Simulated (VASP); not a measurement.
Sc3InC: relaxation of the atoms with PBEsol

Sc3InC:

```
Sc In C
1.0
     4.55062    0.00000    0.00000
     0.00000    4.55062    0.00000
     0.00000    0.00000    4.55062
Sc In C
3 1 1
Direct
  0.50000 0.00000 0.50000
  0.00000 0.50000 0.50000
  0.50000 0.50000 0.00000
  0.00000 0.00000 0.00000
  0.50000 0.50000 0.50000
```

```json
{"Program": "VASP 6.6.1", "Task": "relaxation of the atoms", "Functional": "PBEsol", "Potentials or basis": "VASP PAW PBE potentials, release 64 (Sc_sv, In_d, C)", "Cutoff": "520 eV", "k mesh": "3 × 3 × 3, shifted", "Occupations": "gaussian, width 0.1 eV", "Spin": "no spin polarisation", "Dipole correction": "no", "Further INCAR settings": "ALGO = Normal; EDIFF = 1e-07; IBRION = 2; EDIFFG = -0.1; NSW = 60"}
```

```yaml
Pressure_after_relaxing: -3.0 GPa
Band_gap_on_the_k_mesh: 0.92 eV
```

Final structure:
```yaml
crystal:
  lattice:
    - [4.55062, 0.00000, 0.00000]
    - [0.00000, 4.55062, 0.00000]
    - [0.00000, 0.00000, 4.55062]
  atoms:
    - { symbol: Sc, position: [0.50000, 0.00000, 0.50000] }
    - { symbol: Sc, position: [0.00000, 0.50000, 0.50000] }
    - { symbol: Sc, position: [0.50000, 0.50000, 0.00000] }
    - { symbol: In, position: [0.00000, 0.00000, 0.00000] }
    - { symbol: C, position: [0.50000, 0.50000, 0.50000] }
```

Levels at points of the mesh, in eV from the valence-band top:
```tsv
k point	band 22	band 23	band 24	band 25	band 26	band 27	band 28	band 29
(0.50, 0.50, 0.50)	-3.12	-0.41	-0.41	-0.41	1.89	1.89	1.89	2.16
```

It took 14 s on 1 thread of Intel(R) Xeon(R) Platinum 8488C (Sapphire Rapids), on a shared host, peak memory 0.2 GiB.

Caveat: the relaxation stopped at its first step, so nothing moved; the PAW data sets were made with another functional, which shifts forces and pressure a little; spin-orbit coupling is left out, which moves the levels of the heavy elements; a shifted mesh leaves out Γ, where band edges can lie. A k mesh can miss the band edges.
